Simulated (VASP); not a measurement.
# CsGeI3 (R3m) in VASP: single point with PBE

Aim: the single point of CsGeI3 with PBE.

Program: VASP 6.6.1. These are calculated values, not measurements. Logs are shortened: lines on timing, memory, paths and dates and some standing lists are left out, and cuts for length are marked.

### Step 1. Starting point

The structure is trigonal, space group R3m (No. 160). The conventional cell has a = 8.358 Å, b = 8.358 Å, c = 10.610 Å, α = 90.00°, β = 90.00°, γ = 120.00°. Cs (site symmetry 3m) has 12 I at 4.18 to 4.31 Å as nearest neighbours. Ge (site symmetry 3m) is surrounded by 3 I at 2.75 Å. I (site symmetry m) has 1 Ge at 2.75 Å as nearest neighbours.

### Step 2. Single point, PBE

File INCAR:

```
ALGO = Fast ; EDIFF = 1E-6
ENCUT = 520 ; GGA = PE
ISIF = 2 ; ISMEAR = 0
LASPH = True ; LCHARG = False
LREAL = False ; LWAVE = False
NBANDS = 30 ; NELM = 100
PREC = Accurate ; SIGMA = 0.05
```

File KPOINTS:

```
k-points
0
Gamma
  6 6 6
```

File POSCAR:

```
CsGeI3
1.0
    4.1790992358      2.4128040687      3.5366000000
   -4.1790992358      2.4128040687      3.5366000000
    0.0000000000     -4.8256081375      3.5366000000
Cs Ge I
1 1 3
Direct
    0.0100000000      0.0100000000      0.0100000000
    0.5394300000      0.5394300000      0.5394300000
    0.5069300000      0.9987400000      0.5069300000
    0.5069300000      0.5069300000      0.9987400000
    0.9987400000      0.5069300000      0.5069300000
```

Potentials or basis: VASP PAW PBE potentials, release 64 (Cs_sv, Ge_d, I).

On the command line:

```bash
$ cat potpaw_PBE.64/Cs_sv/POTCAR potpaw_PBE.64/Ge_d/POTCAR potpaw_PBE.64/I/POTCAR > POTCAR
$ mpirun -np 1 vasp_std > vasp.out
```

OUTCAR:

```text
EDIFF = 1E-6
   ENCUT = 520
   GGA = PE
   ISIF = 2
   ISMEAR = 0
   LASPH = True
   LREAL = False
   NELM = 100
   PREC = Accurate

 ion  position               nearest neighbor table
   1  0.010  0.010  0.010-
   2  0.539  0.539  0.539-   3 2.75   5 2.75   4 2.75
   3  0.507  0.999  0.507-   2 2.75
   4  0.507  0.507  0.999-   2 2.75
   5  0.999  0.507  0.507-   2 2.75

  LATTYP: Found a trigonal (rhomboedric) cell.
 ALAT       =     5.9828115010
 COS(alpha) =     0.0241462760

  Lattice vectors:

 A1 = (   4.1790992358,   2.4128040687,   3.5366000000)
 A2 = (  -4.1790992358,   2.4128040687,   3.5366000000)
 A3 = (   0.0000000000,  -4.8256081375,   3.5366000000)

Analysis of symmetry for initial positions (statically):
=====================================================================
 Subroutine PRICEL returns:
 Original cell was already a primitive cell.

 Routine SETGRP: Setting up the symmetry group for a
 trigonal (rhombohedral) supercell.

 Subroutine GETGRP returns: Found  6 space group operations
 (whereof  6 operations were pure point group operations)
 out of a pool of 12 trial point group operations.

The static configuration has the point symmetry C_3v.

Analysis of symmetry for dynamics (positions and initial velocities):
=====================================================================
 Subroutine PRICEL returns:
 Original cell was already a primitive cell.

 Routine SETGRP: Setting up the symmetry group for a
 trigonal (rhombohedral) supercell.

 Subroutine GETGRP returns: Found  6 space group operations
 (whereof  6 operations were pure point group operations)
 out of a pool of 12 trial point group operations.

The dynamic configuration has the point symmetry C_3v.

 Subroutine INISYM returns: Found  6 space group operations
 (whereof  6 operations are pure point group operations),
 and found     1 'primitive' translations

----------------------------------------------------------------------------------------

                                     Primitive cell

  volume of cell :     213.9646

  direct lattice vectors                    reciprocal lattice vectors
     4.179099236  2.412804069  3.536600000     0.119643007  0.069075922  0.094252484
    -4.179099236  2.412804069  3.536600000    -0.119643007  0.069075922  0.094252484
     0.000000000 -4.825608137  3.536600000     0.000000000 -0.138151845  0.094252484

  length of vectors
     5.982811501  5.982811501  5.982811501     0.167240733  0.167240733  0.167240733

  position of ions in fractional coordinates (direct lattice)
     0.010000000  0.010000000  0.010000000
     0.539430000  0.539430000  0.539430000
     0.506930000  0.998740000  0.506930000
     0.506930000  0.506930000  0.998740000
     0.998740000  0.506930000  0.506930000

  ion indices of the primitive-cell ions
   primitive index   ion index
                 1           1
                 2           2
                 3           3
                 4           4
                 5           5

----------------------------------------------------------------------------------------

 KPOINTS: k-points

Automatic generation of k-mesh.
 Grid dimensions read from file:
 generate k-points for:    6    6    6

 Generating k-lattice:

  Cartesian coordinates                     Fractional coordinates (reciprocal lattice)
     0.019940501  0.011512654  0.015708747     0.166666667  0.000000000  0.000000000
    -0.019940501  0.011512654  0.015708747     0.000000000  0.166666667  0.000000000
     0.000000000 -0.023025307  0.015708747     0.000000000  0.000000000  0.166666667

  Length of vectors
     0.027873456  0.027873456  0.027873456

  Shift w.r.t. Gamma in fractional coordinates (k-lattice)
     0.000000000  0.000000000  0.000000000

 Subroutine IBZKPT returns following result:
 ===========================================

 Found     32 irreducible k-points:

 Following reciprocal coordinates:
            Coordinates               Weight
  0.000000  0.000000  0.000000      1.000000
  0.166667  0.000000  0.000000      6.000000
  0.333333 -0.000000 -0.000000      6.000000
  0.500000  0.000000  0.000000      3.000000
  0.166667  0.166667  0.000000      6.000000
  0.333333  0.166667  0.000000     12.000000
[... 16 lines left out ...]
  0.500000  0.500000  0.166667      6.000000
 -0.333333  0.500000  0.166667     12.000000
 [... further k-points ...]
   k-points           NKPTS =     32   k-points in BZ     NKDIM =     32   number of bands    NBANDS=     30
   number of dos      NEDOS =    301   number of ions     NIONS =      5
   total plane-waves  NPLWV = 110592
   dimension x,y,z NGX =    48 NGY =   48 NGZ =   48
   dimension x,y,z NGXF=    96 NGYF=   96 NGZF=   96
   ions per type =               1   1   3
   NGX,Y,Z   is equivalent  to a cutoff of  13.34, 13.34, 13.34 a.u.
   NGXF,Y,Z  is equivalent  to a cutoff of  26.68, 26.68, 26.68 a.u.
 SYSTEM =  unknown system
   PREC   = accura    normal or accurate (medium, high low for compatibility)
   ISTART =      0    job   : 0-new  1-cont  2-samecut
   ICHARG =      2    charge: 1-file 2-atom 10-const
   ISPIN  =      1    spin polarized calculation?
   LNONCOLLINEAR =      F non collinear calculations
   LSORBIT =      F    spin-orbit coupling
   LASPH  =      T    aspherical Exc in radial PAW
   ENCUT  =  520.0 eV  38.22 Ry    6.18 a.u.  11.12 11.12 11.12*2*pi/ulx,y,z
   NELM   =    100;   NELMIN=  2; NELMDL= -5     # of ELM steps
   EDIFF  = 0.1E-05   stopping-criterion for ELM
   LREAL  =      F    real-space projection
   EDIFFG = 0.1E-04   stopping-criterion for IOM
   NSW    =      0    number of steps for IOM
   IBRION =     -1    ionic relax: 0-MD 1-quasi-New 2-CG
   NFREE  =      0    steps in history (QN), initial steepest desc. (CG)
   ISIF   =      2    stress and relaxation
   ISYM   =      2    0-nonsym 1-usesym 2-fastsym
   POTIM  = 0.5000    time-step for ionic-motion
   TEBEG  =    0.0;   TEEND  =   0.0 temperature during run
   PSTRESS=    0.0 pullay stress
   NELECT =      44.0000    total number of electrons
   NUPDOWN=      -1.0000    fix difference up-down
   EMIN   =  10.00;   EMAX   =-10.00  energy-range for DOS
   EFERMI =   0.00;   METHOD = LEGACY
   ISMEAR =     0;   SIGMA  =   0.05  broadening in eV -4-tet -1-fermi 0-gaus
   EFERMI_NEDOS =   21; number of points for ismear=-14 and -15
   IALGO  =     68    algorithm
   IMIX   =      4    mixing-type and parameters
     AMIX     =   0.40;   BMIX     =  1.00
     AMIX_MAG =   1.60;   BMIX_MAG =  1.00
  volume/ion in A,a.u.               =      42.79       288.78
  Fermi-wavevector in a.u.,A,eV,Ry     =   0.966299  1.826041 12.704232  0.933735
  Thomas-Fermi vector in A             =   2.096089
   LORBIT       =      0    0 simple, 1 ext, 2 COOP (PROOUT), +10 PAW based schemes
   GGA     = PE    functional components
   LHFCALC =     F    Hartree Fock is set to
   AEXX    =    0.0000 exact exchange contribution
   IVDW    =     0    specifies the selected vdW correction
   LEPSILON=     F    determine dielectric tensor
   LRPA    =     F    only Hartree local field effects (RPA)
 non-spin polarized calculation
 RMM-DIIS sequential band-by-band and
 Gauss-broadening in eV      SIGMA  =   0.05
  energy-cutoff  :      520.00
  volume of cell :      213.96
 maximum number of plane-waves:      5794
 NGX is ok and might be reduce to    48
   NGX = 23   NGY = 23   NGZ = 23

 number of electron      43.9999988 magnetization

 Free energy of the ion-electron system (eV)
  ---------------------------------------------------
  ext. energy  EPLUGINS =         0.00000000
  ---------------------------------------------------
  free energy    TOTEN  =       -14.13297738 eV

  energy without entropy =      -14.13297738  energy(sigma->0) =      -14.13297738

 E-fermi :   2.7636     XC(G=0):  -7.8753

 val. band max:        2.5654894532   @ k =   0.5000   0.5000   0.5000
 cond. band min:       3.3536284392   @ k =   0.5000   0.5000   0.5000
 fundamental gap:      0.7881389860
 Fermi energy:         2.7635890152

 k-point     1 :       0.0000    0.0000    0.0000
  band No.  band energies     occupation
      1     -22.3324      2.00000
      2     -22.3324      2.00000
      3     -22.3181      2.00000
      4     -22.3181      2.00000
      5     -22.3118      2.00000
      6     -19.0351      2.00000
[... 22 lines left out ...]
     29       7.7065      0.00000
     30       7.7140      0.00000

 k-point     2 :       0.1667    0.0000    0.0000
  band No.  band energies     occupation
      1     -22.3324      2.00000
      2     -22.3324      2.00000
      3     -22.3181      2.00000
      4     -22.3181      2.00000
      5     -22.3118      2.00000
      6     -19.0349      2.00000
[... 22 lines left out ...]
     29       7.1697      0.00000
     30       7.6937      0.00000

 k-point     3 :       0.3333   -0.0000   -0.0000
  band No.  band energies     occupation
      1     -22.3324      2.00000
      2     -22.3323      2.00000
      3     -22.3182      2.00000
      4     -22.3181      2.00000
      5     -22.3118      2.00000
      6     -19.0345      2.00000
[... 22 lines left out ...]
     29       7.3377      0.00000
     30       7.7809      0.00000

 k-point     4 :       0.5000    0.0000    0.0000
  band No.  band energies     occupation
      1     -22.3324      2.00000
      2     -22.3322      2.00000
      3     -22.3182      2.00000
      4     -22.3181      2.00000
      5     -22.3118      2.00000
      6     -19.0343      2.00000
[... 616 lines left out ...]
     29       7.6651      0.00000
     30       8.1241      0.00000

 k-point    23 :       0.5000    0.5000    0.1667
  band No.  band energies     occupation
      1     -22.3323      2.00000
      2     -22.3322      2.00000
      3     -22.3182      2.00000
      4     -22.3181      2.00000
      5     -22.3118      2.00000
      6     -19.0334      2.00000
[... 22 lines left out ...]
     29       7.8696      0.00000
     30       8.0474      0.00000

 k-point    24 :      -0.3333    0.5000    0.1667
  band No.  band energies     occupation
      1     -22.3323      2.00000
      2     -22.3322      2.00000
      3     -22.3182      2.00000
      4     -22.3181      2.00000
      5     -22.3118      2.00000
      6     -19.0335      2.00000
[... 22 lines left out ...]
     29       7.9308      0.00000
     30       8.0577      0.00000

 [... further k-points ...]

------------------------ aborting loop because EDIFF is reached ----------------------------------------

  FORCE on cell =-STRESS in cart. coord.  units (eV):
  Direction    XX          YY          ZZ          XY          YZ          ZX
  --------------------------------------------------------------------------------------
  -------------------------------------------------------------------------------------
  Total        1.4372381      1.4372381      1.2210379      0.0000000     -0.0000000      0.0000000
  in kB       10.7621085     10.7621085      9.1431909      0.0000000     -0.0000000      0.0000000
  external PRESSURE =      10.2224693 kB  Pullay stress =       0.0000000 kB

 VOLUME and BASIS-vectors are now :
 -----------------------------------------------------------------------------
  energy-cutoff  :      520.00
  volume of cell :      213.96
      direct lattice vectors                 reciprocal lattice vectors
     4.179099236  2.412804069  3.536600000     0.119643007  0.069075922  0.094252484
    -4.179099236  2.412804069  3.536600000    -0.119643007  0.069075922  0.094252484
     0.000000000 -4.825608137  3.536600000     0.000000000 -0.138151845  0.094252484

 POSITION                                       TOTAL-FORCE (eV/Angst)
 -----------------------------------------------------------------------------------
      0.00000     -0.00000      0.10610         0.000000     -0.000000      0.001374
      0.00000     -0.00000      5.72324         0.000000      0.000000     -0.165120
     -2.05532      1.18664      7.11776        -0.134000      0.077365      0.054582
      0.00000     -2.37328      7.11776         0.000000     -0.154730      0.054582
      2.05532      1.18664      7.11776         0.134000      0.077365      0.054582
 -----------------------------------------------------------------------------------
    total drift:                               -0.000000      0.000006     -0.001809

  FREE ENERGIE OF THE ION-ELECTRON SYSTEM (eV)
  ---------------------------------------------------
  free  energy   TOTEN  =       -14.1329773845 eV

  energy  without entropy=      -14.1329773845  energy(sigma->0) =      -14.13297738
```

Run time: 3.2 min. Hardware: 1 thread of Intel Xeon Platinum 8488C (Sapphire Rapids), shared host; peak memory 0.45 GiB.

Results:

* Free energy: -14.1330 eV
* Pressure: 1.0 GPa
* Largest force: 0.165 eV/Å
* Band gap on the k mesh: 0.79 eV, direct

Forces on the atoms (eV/Å):
```
Cs   0.000  0.000  0.001
Ge   0.000  0.000 -0.165
I   -0.134  0.077  0.055
I    0.000 -0.155  0.055
I    0.134  0.077  0.055
```

Stress tensor (GPa, compression positive):
```
1.08 0.00 0.00
0.00 1.08 0.00
0.00 0.00 0.91
```

Caveat: spin-orbit coupling is left out, which moves the levels of the heavy elements. A k mesh can miss the band edges.
